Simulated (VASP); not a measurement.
# Be2Ag (Fd-3m) in VASP: a series of runs

Runs on Be2Ag. Level: r2SCAN. Tasks: single point, relaxation of cell and atoms.

Program: VASP 6.6.1. These are calculated values, not measurements. Logs are shortened: lines on timing, memory, paths and dates and some standing lists are left out, and cuts for length are marked.

**1. The cell of the first run**

Symmetry: Fd-3m, No. 227, cubic system. Conventional cell: a = 6.382 Å, b = 6.382 Å, c = 6.382 Å, α = 90.00°, β = 90.00°, γ = 90.00°. Ag (site symmetry -43m) has 12 Be at 2.65 Å and 4 Ag at 2.76 Å within 3.5 Å. Be (site symmetry -3m) has 6 Be at 2.26 Å and 6 Ag at 2.65 Å within 3.0 Å.

**2. Single point, r2SCAN**

Contents of POSCAR:

```
Be2Ag
1.0
    0.0000000000      3.1910413113      3.1910413113
    3.1910413113      0.0000000000      3.1910413113
    3.1910413113      3.1910413113      0.0000000000
Ag Be
2 4
Direct
    0.0000000000      0.0000000000      0.0000000000
    0.2500000000      0.2500000000      0.2500000000
    0.6250000000      0.6250000000      0.6250000000
    0.1250000000      0.6250000000      0.6250000000
    0.6250000000      0.6250000000      0.1250000000
    0.6250000000      0.1250000000      0.6250000000
```

Contents of INCAR.step1:

```
SYSTEM = Be2Ag
PREC = Accurate
ENCUT = 520
ISMEAR = -1
SIGMA = 0.1
LREAL = .False.
LASPH = .True.
NELM = 100
NBANDS = 24
GGA = PE
ALGO = Normal
EDIFF = 1E-4
LWAVE = .True.
LCHARG = .False.
```

Contents of INCAR.step2:

```
SYSTEM = Be2Ag
PREC = Accurate
ENCUT = 520
EDIFF = 1E-6
ISMEAR = -1
SIGMA = 0.1
LREAL = .False.
LASPH = .True.
NELM = 100
ALGO = Normal
ISIF = 2
LWAVE = .False.
LCHARG = .False.
METAGGA = R2SCAN
LMIXTAU = .True.
NBANDS = 24
ISTART = 1
```

Contents of KPOINTS:

```
Automatic mesh
0
Gamma
  9 9 9
  0 0 0
```

Potentials or basis: VASP PAW PBE potentials, release 64 (Ag, Be).

Run with:

```bash
> cat potpaw_PBE.64/Ag/POTCAR potpaw_PBE.64/Be/POTCAR > POTCAR
> cp INCAR.step1 INCAR
> mpirun -np 1 vasp_std > vasp.out
> cp INCAR.step2 INCAR
> mpirun -np 1 vasp_std > vasp.out
```

OUTCAR:

```text
SYSTEM = Be2Ag
   PREC = Accurate
   ENCUT = 520
   EDIFF = 1E-6
   ISMEAR = -1
   LREAL = .False.
   LASPH = .True.
   NELM = 100
   ISIF = 2
   METAGGA = R2SCAN
   ISTART = 1

 ion  position               nearest neighbor table
   1  0.000  0.000  0.000-   3 2.65   5 2.65   6 2.65   3 2.65   4 2.65   5 2.65   3 2.65   4 2.65
                             6 2.65   4 2.65   6 2.65   5 2.65   2 2.76   2 2.76   2 2.76   2 2.76
   2  0.250  0.250  0.250-   4 2.65   6 2.65   3 2.65   4 2.65   6 2.65   3 2.65   4 2.65   5 2.65
                             3 2.65   5 2.65   6 2.65   5 2.65   1 2.76   1 2.76   1 2.76   1 2.76
   3  0.625  0.625  0.625-   4 2.26   5 2.26   6 2.26   5 2.26   6 2.26   4 2.26   1 2.65   2 2.65
                             1 2.65   2 2.65   1 2.65   2 2.65
   4  0.125  0.625  0.625-   3 2.26   5 2.26   6 2.26   3 2.26   5 2.26   6 2.26   2 2.65   1 2.65
                             1 2.65   2 2.65   2 2.65   1 2.65
   5  0.625  0.625  0.125-   3 2.26   3 2.26   4 2.26   6 2.26   6 2.26   4 2.26   1 2.65   2 2.65
                             1 2.65   2 2.65   1 2.65   2 2.65
   6  0.625  0.125  0.625-   3 2.26   5 2.26   3 2.26   4 2.26   5 2.26   4 2.26   2 2.65   1 2.65
                             2 2.65   2 2.65   1 2.65   1 2.65

  LATTYP: Found a face centered cubic cell.
 ALAT       =     6.3820826226

  Lattice vectors:

 A1 = (   0.0000000000,   3.1910413113,   3.1910413113)
 A2 = (   3.1910413113,   0.0000000000,   3.1910413113)
 A3 = (   3.1910413113,   3.1910413113,   0.0000000000)

Analysis of symmetry for initial positions (statically):
=====================================================================
 Subroutine PRICEL returns:
 Original cell was already a primitive cell.

 Routine SETGRP: Setting up the symmetry group for a
 face centered cubic supercell.

 Subroutine GETGRP returns: Found 48 space group operations
 (whereof 24 operations were pure point group operations)
 out of a pool of 48 trial point group operations.

The static configuration has the point symmetry T_d .
 The point group associated with its full space group is O_h .

Analysis of symmetry for dynamics (positions and initial velocities):
=====================================================================
 Subroutine PRICEL returns:
 Original cell was already a primitive cell.

 Routine SETGRP: Setting up the symmetry group for a
 face centered cubic supercell.

 Subroutine GETGRP returns: Found 48 space group operations
 (whereof 24 operations were pure point group operations)
 out of a pool of 48 trial point group operations.

The dynamic configuration has the point symmetry T_d .
 The point group associated with its full space group is O_h .

 Subroutine INISYM returns: Found 48 space group operations
 (whereof 24 operations are pure point group operations),
 and found     1 'primitive' translations

----------------------------------------------------------------------------------------

                                     Primitive cell

  volume of cell :      64.9871

  direct lattice vectors                    reciprocal lattice vectors
     0.000000000  3.191041311  3.191041311    -0.156688664  0.156688664  0.156688664
     3.191041311  0.000000000  3.191041311     0.156688664 -0.156688664  0.156688664
     3.191041311  3.191041311  0.000000000     0.156688664  0.156688664 -0.156688664

  length of vectors
     4.512813901  4.512813901  4.512813901     0.271392727  0.271392727  0.271392727

  position of ions in fractional coordinates (direct lattice)
     0.000000000  0.000000000  0.000000000
     0.250000000  0.250000000  0.250000000
     0.625000000  0.625000000  0.625000000
     0.125000000  0.625000000  0.625000000
     0.625000000  0.625000000  0.125000000
     0.625000000  0.125000000  0.625000000

  ion indices of the primitive-cell ions
   primitive index   ion index
                 1           1
                 2           2
                 3           3
                 4           4
                 5           5
                 6           6

----------------------------------------------------------------------------------------

 KPOINTS: Automatic mesh

Automatic generation of k-mesh.
 Grid dimensions read from file:
 generate k-points for:    9    9    9

 Generating k-lattice:

  Cartesian coordinates                     Fractional coordinates (reciprocal lattice)
    -0.017409852  0.017409852  0.017409852     0.111111111  0.000000000  0.000000000
     0.017409852 -0.017409852  0.017409852     0.000000000  0.111111111  0.000000000
     0.017409852  0.017409852 -0.017409852     0.000000000  0.000000000  0.111111111

  Length of vectors
     0.030154747  0.030154747  0.030154747

  Shift w.r.t. Gamma in fractional coordinates (k-lattice)
     0.000000000  0.000000000  0.000000000

 Subroutine IBZKPT returns following result:
 ===========================================

 Found     35 irreducible k-points:

 Following reciprocal coordinates:
            Coordinates               Weight
  0.000000  0.000000  0.000000      1.000000
  0.111111  0.000000  0.000000      8.000000
  0.222222  0.000000  0.000000      8.000000
  0.333333  0.000000  0.000000      8.000000
  0.444444  0.000000  0.000000      8.000000
  0.111111  0.111111  0.000000      6.000000
[... 16 lines left out ...]
 -0.333333  0.333333  0.000000     12.000000
  0.444444  0.444444  0.000000      6.000000
 [... further k-points ...]
   k-points           NKPTS =     35   k-points in BZ     NKDIM =     35   number of bands    NBANDS=     24
   number of dos      NEDOS =    301   number of ions     NIONS =      6
   total plane-waves  NPLWV =  46656
   dimension x,y,z NGX =    36 NGY =   36 NGZ =   36
   dimension x,y,z NGXF=    72 NGYF=   72 NGZF=   72
   ions per type =               2   4
   NGX,Y,Z   is equivalent  to a cutoff of  13.26, 13.26, 13.26 a.u.
   NGXF,Y,Z  is equivalent  to a cutoff of  26.52, 26.52, 26.52 a.u.
 SYSTEM =  Be2Ag
   PREC   = accura    normal or accurate (medium, high low for compatibility)
   ISTART =      1    job   : 0-new  1-cont  2-samecut
   ICHARG =      0    charge: 1-file 2-atom 10-const
   ISPIN  =      1    spin polarized calculation?
   LNONCOLLINEAR =      F non collinear calculations
   LSORBIT =      F    spin-orbit coupling
   LASPH  =      T    aspherical Exc in radial PAW
   ENCUT  =  520.0 eV  38.22 Ry    6.18 a.u.   8.39  8.39  8.39*2*pi/ulx,y,z
   NELM   =    100;   NELMIN=  2; NELMDL=  0     # of ELM steps
   EDIFF  = 0.1E-05   stopping-criterion for ELM
   LREAL  =      F    real-space projection
   EDIFFG = 0.1E-04   stopping-criterion for IOM
   NSW    =      0    number of steps for IOM
   IBRION =     -1    ionic relax: 0-MD 1-quasi-New 2-CG
   NFREE  =      0    steps in history (QN), initial steepest desc. (CG)
   ISIF   =      2    stress and relaxation
   ISYM   =      2    0-nonsym 1-usesym 2-fastsym
   POTIM  = 0.5000    time-step for ionic-motion
   TEBEG  =    0.0;   TEEND  =   0.0 temperature during run
   PSTRESS=    0.0 pullay stress
   NELECT =      30.0000    total number of electrons
   NUPDOWN=      -1.0000    fix difference up-down
   EMIN   =  10.00;   EMAX   =-10.00  energy-range for DOS
   EFERMI =   0.00;   METHOD = LEGACY
   ISMEAR =    -1;   SIGMA  =   0.10  broadening in eV -4-tet -1-fermi 0-gaus
   EFERMI_NEDOS =   21; number of points for ismear=-14 and -15
   IALGO  =     38    algorithm
   IMIX   =      4    mixing-type and parameters
     AMIX     =   0.40;   BMIX     =  1.00
     AMIX_MAG =   1.60;   BMIX_MAG =  1.00
  volume/ion in A,a.u.               =      10.83        73.09
  Fermi-wavevector in a.u.,A,eV,Ry     =   1.265240  2.390956 21.780636  1.600832
  Thomas-Fermi vector in A             =   2.398503
   LORBIT       =      0    0 simple, 1 ext, 2 COOP (PROOUT), +10 PAW based schemes
   METAGGA = R2SCAN    functional components
   LHFCALC =     F    Hartree Fock is set to
   AEXX    =    0.0000 exact exchange contribution
   IVDW    =     0    specifies the selected vdW correction
   LEPSILON=     F    determine dielectric tensor
   LRPA    =     F    only Hartree local field effects (RPA)
 non-spin polarized calculation
  energy-cutoff  :      520.00
  volume of cell :       64.99
 maximum number of plane-waves:      1807
 NGX is ok and might be reduce to    36
   NGX = 17   NGY = 17   NGZ = 17

 number of electron      30.0000001 magnetization

 Free energy of the ion-electron system (eV)
  ---------------------------------------------------
  ext. energy  EPLUGINS =         0.00000000
  ---------------------------------------------------
  free energy    TOTEN  =       -59.94687396 eV

  energy without entropy =      -59.92097228  energy(sigma->0) =      -59.93392312

 E-fermi :   8.1465     XC(G=0): -12.4557

 val. band max:        8.1253545992   @ k =   0.4444   0.3333   0.1111
 cond. band min:       8.2340990653   @ k =   0.1111   0.1111   0.0000
 fundamental gap:      0.1087444661
 Fermi energy:         8.1465452759

 k-point     1 :       0.0000    0.0000    0.0000
  band No.  band energies     occupation
      1      -2.4956      2.00000
      2       1.1001      2.00000
      3       1.1001      2.00000
      4       1.6390      2.00000
      5       1.6390      2.00000
      6       1.6390      2.00000
[... 16 lines left out ...]
     23      13.8356      0.00000
     24      13.8357      0.00000

 k-point     2 :       0.1111    0.0000    0.0000
  band No.  band energies     occupation
      1      -2.3625      2.00000
      2       1.0982      2.00000
      3       1.0982      2.00000
      4       1.5844      2.00000
      5       1.6730      2.00000
      6       1.6731      2.00000
[... 16 lines left out ...]
     23      14.9618      0.00000
     24      14.9618      0.00000

 k-point     3 :       0.2222    0.0000    0.0000
  band No.  band energies     occupation
      1      -1.9730      2.00000
      2       1.1052      2.00000
      3       1.1052      2.00000
      4       1.5365      2.00000
      5       1.6202      2.00000
      6       1.6920      2.00000
[... 16 lines left out ...]
     23      16.6413      0.00000
     24      16.6413      0.00000
[... 514 lines left out ...]
 k-point    23 :      -0.3333    0.3333    0.0000
  band No.  band energies     occupation
      1      -0.1264      2.00000
      2       0.3928      2.00000
      3       0.9743      2.00000
      4       1.2936      2.00000
      5       1.7242      2.00000
      6       2.1417      2.00000
[... 16 lines left out ...]
     23      18.1030      0.00000
     24      18.5816      0.00000

 k-point    24 :       0.4444    0.4444    0.0000
  band No.  band energies     occupation
      1      -0.2186      2.00000
      2       0.1570      2.00000
      3       1.1797      2.00000
      4       1.6687      2.00000
      5       1.6687      2.00000
      6       1.7603      2.00000
[... 16 lines left out ...]
     23      18.4059      0.00000
     24      19.3844      0.00000

 [... further k-points ...]
[... 5 lines left out ...]
  --------------------------------------------------------------------------------------
  -------------------------------------------------------------------------------------
  Total        0.0501305      0.0501305      0.0501305     -0.0000000      0.0000000     -0.0000000
  in kB        1.2359062      1.2359062      1.2359062     -0.0000000      0.0000000     -0.0000000
  external PRESSURE =       1.2359062 kB  Pullay stress =       0.0000000 kB

 VOLUME and BASIS-vectors are now :
 -----------------------------------------------------------------------------
  energy-cutoff  :      520.00
  volume of cell :       64.99
      direct lattice vectors                 reciprocal lattice vectors
     0.000000000  3.191041311  3.191041311    -0.156688664  0.156688664  0.156688664
     3.191041311  0.000000000  3.191041311     0.156688664 -0.156688664  0.156688664
     3.191041311  3.191041311  0.000000000     0.156688664  0.156688664 -0.156688664

 POSITION                                       TOTAL-FORCE (eV/Angst)
 -----------------------------------------------------------------------------------
      0.00000      0.00000      0.00000         0.000000      0.000000      0.000000
      1.59552      1.59552      1.59552        -0.000000     -0.000000     -0.000000
      3.98880      3.98880      3.98880         0.000000     -0.000000     -0.000000
      3.98880      2.39328      2.39328         0.000000     -0.000000     -0.000000
      2.39328      2.39328      3.98880         0.000000     -0.000000     -0.000000
      2.39328      3.98880      2.39328         0.000000     -0.000000     -0.000000
 -----------------------------------------------------------------------------------
    total drift:                                0.000000     -0.000000      0.000000

  FREE ENERGIE OF THE ION-ELECTRON SYSTEM (eV)
  ---------------------------------------------------
  free  energy   TOTEN  =       -59.9468739588 eV

  energy  without entropy=      -59.9209722814  energy(sigma->0) =      -59.93392312
```

Wall time 2.1 min (1 thread of Intel Xeon Platinum 8488C (Sapphire Rapids), shared host); peak memory 0.24 GiB.

What came out:

| Property | Result |
| --- | --- |
| Free energy | -59.9469 eV |
| Pressure | 0.1 GPa |
| Band gap on the k mesh | zero (bands 15 and 16 overlap by 2.18 eV) |

Caveat: the PAW data sets were made with another functional, which shifts forces and pressure a little.

**3. Relaxation of cell and atoms, r2SCAN**

This run uses another cell than the first one, of 10.62 Å³/atom.

Edit POSCAR of step 2 so:

```diff
@@ -2,5 +2,5 @@
 1.0
-    0.0000000000      3.1910413113      3.1910413113
-    3.1910413113      0.0000000000      3.1910413113
-    3.1910413113      3.1910413113      0.0000000000
+    0.0000000000      3.1701660000      3.1701660000
+    3.1701660000      0.0000000000      3.1701660000
+    3.1701660000      3.1701660000      0.0000000000
 Ag Be
```

Contents of INCAR.step1:

```
  PREC = Accurate
  ENCUT = 600
  ISMEAR = -1
  SIGMA = 0.1
  LREAL = F
  LASPH = T
  NELM = 100
  GGA = PE
  ALGO = Normal
  EDIFF = 1E-4
  LWAVE = T
  LCHARG = F
```

Contents of INCAR.step2:

```
  PREC = Accurate
  ENCUT = 600
  EDIFF = 1E-6
  ISMEAR = -1
  SIGMA = 0.1
  LREAL = F
  LASPH = T
  NELM = 100
  ALGO = Normal
  ISIF = 3
  LWAVE = F
  LCHARG = F
  METAGGA = R2SCAN
  LMIXTAU = T
  IBRION = 2
  NSW = 100
  EDIFFG = -0.01
  ISTART = 1
```

Contents of KPOINTS:

```
Automatic mesh
0
Gamma
  9 9 9
```

Potentials or basis: VASP PAW PBE potentials, release 64 (Ag, Be).

Run with:

```bash
> cat potpaw_PBE.64/Ag/POTCAR potpaw_PBE.64/Be/POTCAR > POTCAR
> cp INCAR.step1 INCAR
> mpirun -np 1 vasp_std > vasp.out
> cp INCAR.step2 INCAR
> mpirun -np 1 vasp_std > vasp.out
```

Run time: 4.3 min. Hardware: 1 thread of Intel Xeon Platinum 8488C (Sapphire Rapids), shared host; peak memory 0.26 GiB.

Results (log left out):

| Quantity | Value |
| --- | --- |
| Free energy | -59.9448 eV |
| Relaxed volume | 10.84 Å³/atom |
| Relaxed cell | a = 4.514 Å, b = 4.514 Å, c = 4.514 Å, α = 60.00°, β = 60.00°, γ = 60.00° |
| Space group after relaxing (to 0.1 Å) | Fd-3m (No. 227) |
| Energy gained by relaxing | 1.9 meV/atom |
| Ionic steps | 3 |
| Pressure after relaxing | 0.0 GPa |
| Band gap on the k mesh | zero (bands 15 and 16 overlap by 2.18 eV) |

The path:
```csv
step,energy change (eV),largest force (eV/Å),pressure (GPa),volume (Å³)
1,0.0000,0.0000,2.89,63.72
2,-0.0102,0.0000,-0.95,65.50
3,-0.0116,0.0000,0.03,65.03
```

Final structure:
```xyz
6
Lattice="0.0000 3.1918 3.1918 3.1918 0.0000 3.1918 3.1918 3.1918 0.0000" Properties=species:S:1:pos:R:3 pbc="T T T"
Ag    0.0000    0.0000    0.0000
Ag    1.5959    1.5959    1.5959
Be    3.9897    3.9897    3.9897
Be    3.9897    2.3938    2.3938
Be    2.3938    2.3938    3.9897
Be    2.3938    3.9897    2.3938
```

Levels at points of the mesh, in eV from the Fermi level:
```
           k point  band 11  band 12  band 13  band 14  band 15  band 16  band 17  band 18  band 19
(0.00, 0.00, 0.00)    -4.73    -3.54     0.40     0.40     0.40     2.92     3.36     3.36     3.36
```

Caveat: the PAW data sets were made with another functional, which shifts forces and pressure a little. Zero-point motion and thermal expansion aren't in these numbers.

The gap in the log of VASP goes by the Fermi energy; the results here count the filled bands.